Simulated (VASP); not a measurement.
Wanted: the native input for a VASP 6.6.1 run.

| Quantity | Value |
| --- | --- |
| Task | single point |
| Functional | PBEsol |
| Dispersion | D3(BJ) |
| Potentials or basis | VASP PAW PBE potentials, release 64 (Ni, Pt) |
| Cutoff | 520 eV |
| k mesh | 6 × 6 × 6 |
| Occupations | fermi-dirac, width 0.1 eV |
| Spin | collinear spin, ferromagnetic start |
| Starting moments | [2.0, 2.0, 2.0, 0.0] μB |
| Dipole correction | no |
| Further INCAR settings | ALGO = Normal; EDIFF = 1e-06; NBANDS = 32 |

The structure of Ni3Pt lies in POSCAR:

```
Ni3Pt
1.0
    3.6245700000      0.0000000000      0.0000000000
    0.0000000000      3.6245700000      0.0000000000
    0.0000000000      0.0000000000      3.6245700000
Ni Pt
3 1
Direct
    0.5000000000      0.0068973699      0.5000000000
    0.0000000000      0.5000000000      0.5000000000
    0.5000000000      0.5000000000      0.0000000000
    0.0000000000      0.0000000000      0.0000000000
```

These files were run (other wordings do the same):

INCAR

```
PREC = Accurate ; ENCUT = 520
EDIFF = 1E-6 ; ISMEAR = -1
SIGMA = 0.1 ; LREAL = F
LASPH = T ; NELM = 150
ALGO = Normal ; ISIF = 2
LWAVE = F ; LCHARG = T
ISPIN = 2 ; MAGMOM = 2 2 2 0
LORBIT = 11 ; LMAXMIX = 4
GGA = PS ; IVDW = 12
LELF = T ; LVHAR = T
NBANDS = 32
```

KPOINTS

```
regular mesh
0
Gamma
  6 6 6
```

Potentials or basis: VASP PAW PBE potentials, release 64 (Ni, Pt).

Run with:

```sh
$ cat potpaw_PBE.64/Ni/POTCAR potpaw_PBE.64/Pt/POTCAR > POTCAR
$ mpirun -np 1 vasp_std > vasp.out
```

Results of the run:

- Pressure: -11.1 GPa
- Largest force: 0.143 eV/Å
- Net moment: 2.22 μB per cell
- Site moments: Ni +0.65; Pt +0.30 μB
- Valence electrons inside the program's atomic spheres: Ni 9.28; Pt 9.47
- Dispersion energy per atom: -0.499 eV

Caveat: three body term missing; the cell stands under tension; the PAW data sets were made with another functional, which shifts forces and pressure a little.

Wall time 65 s on 1 thread of Intel(R) Xeon(R) 6975P-C (Granite Rapids), with other jobs on the host, peak memory 0.25 GiB.
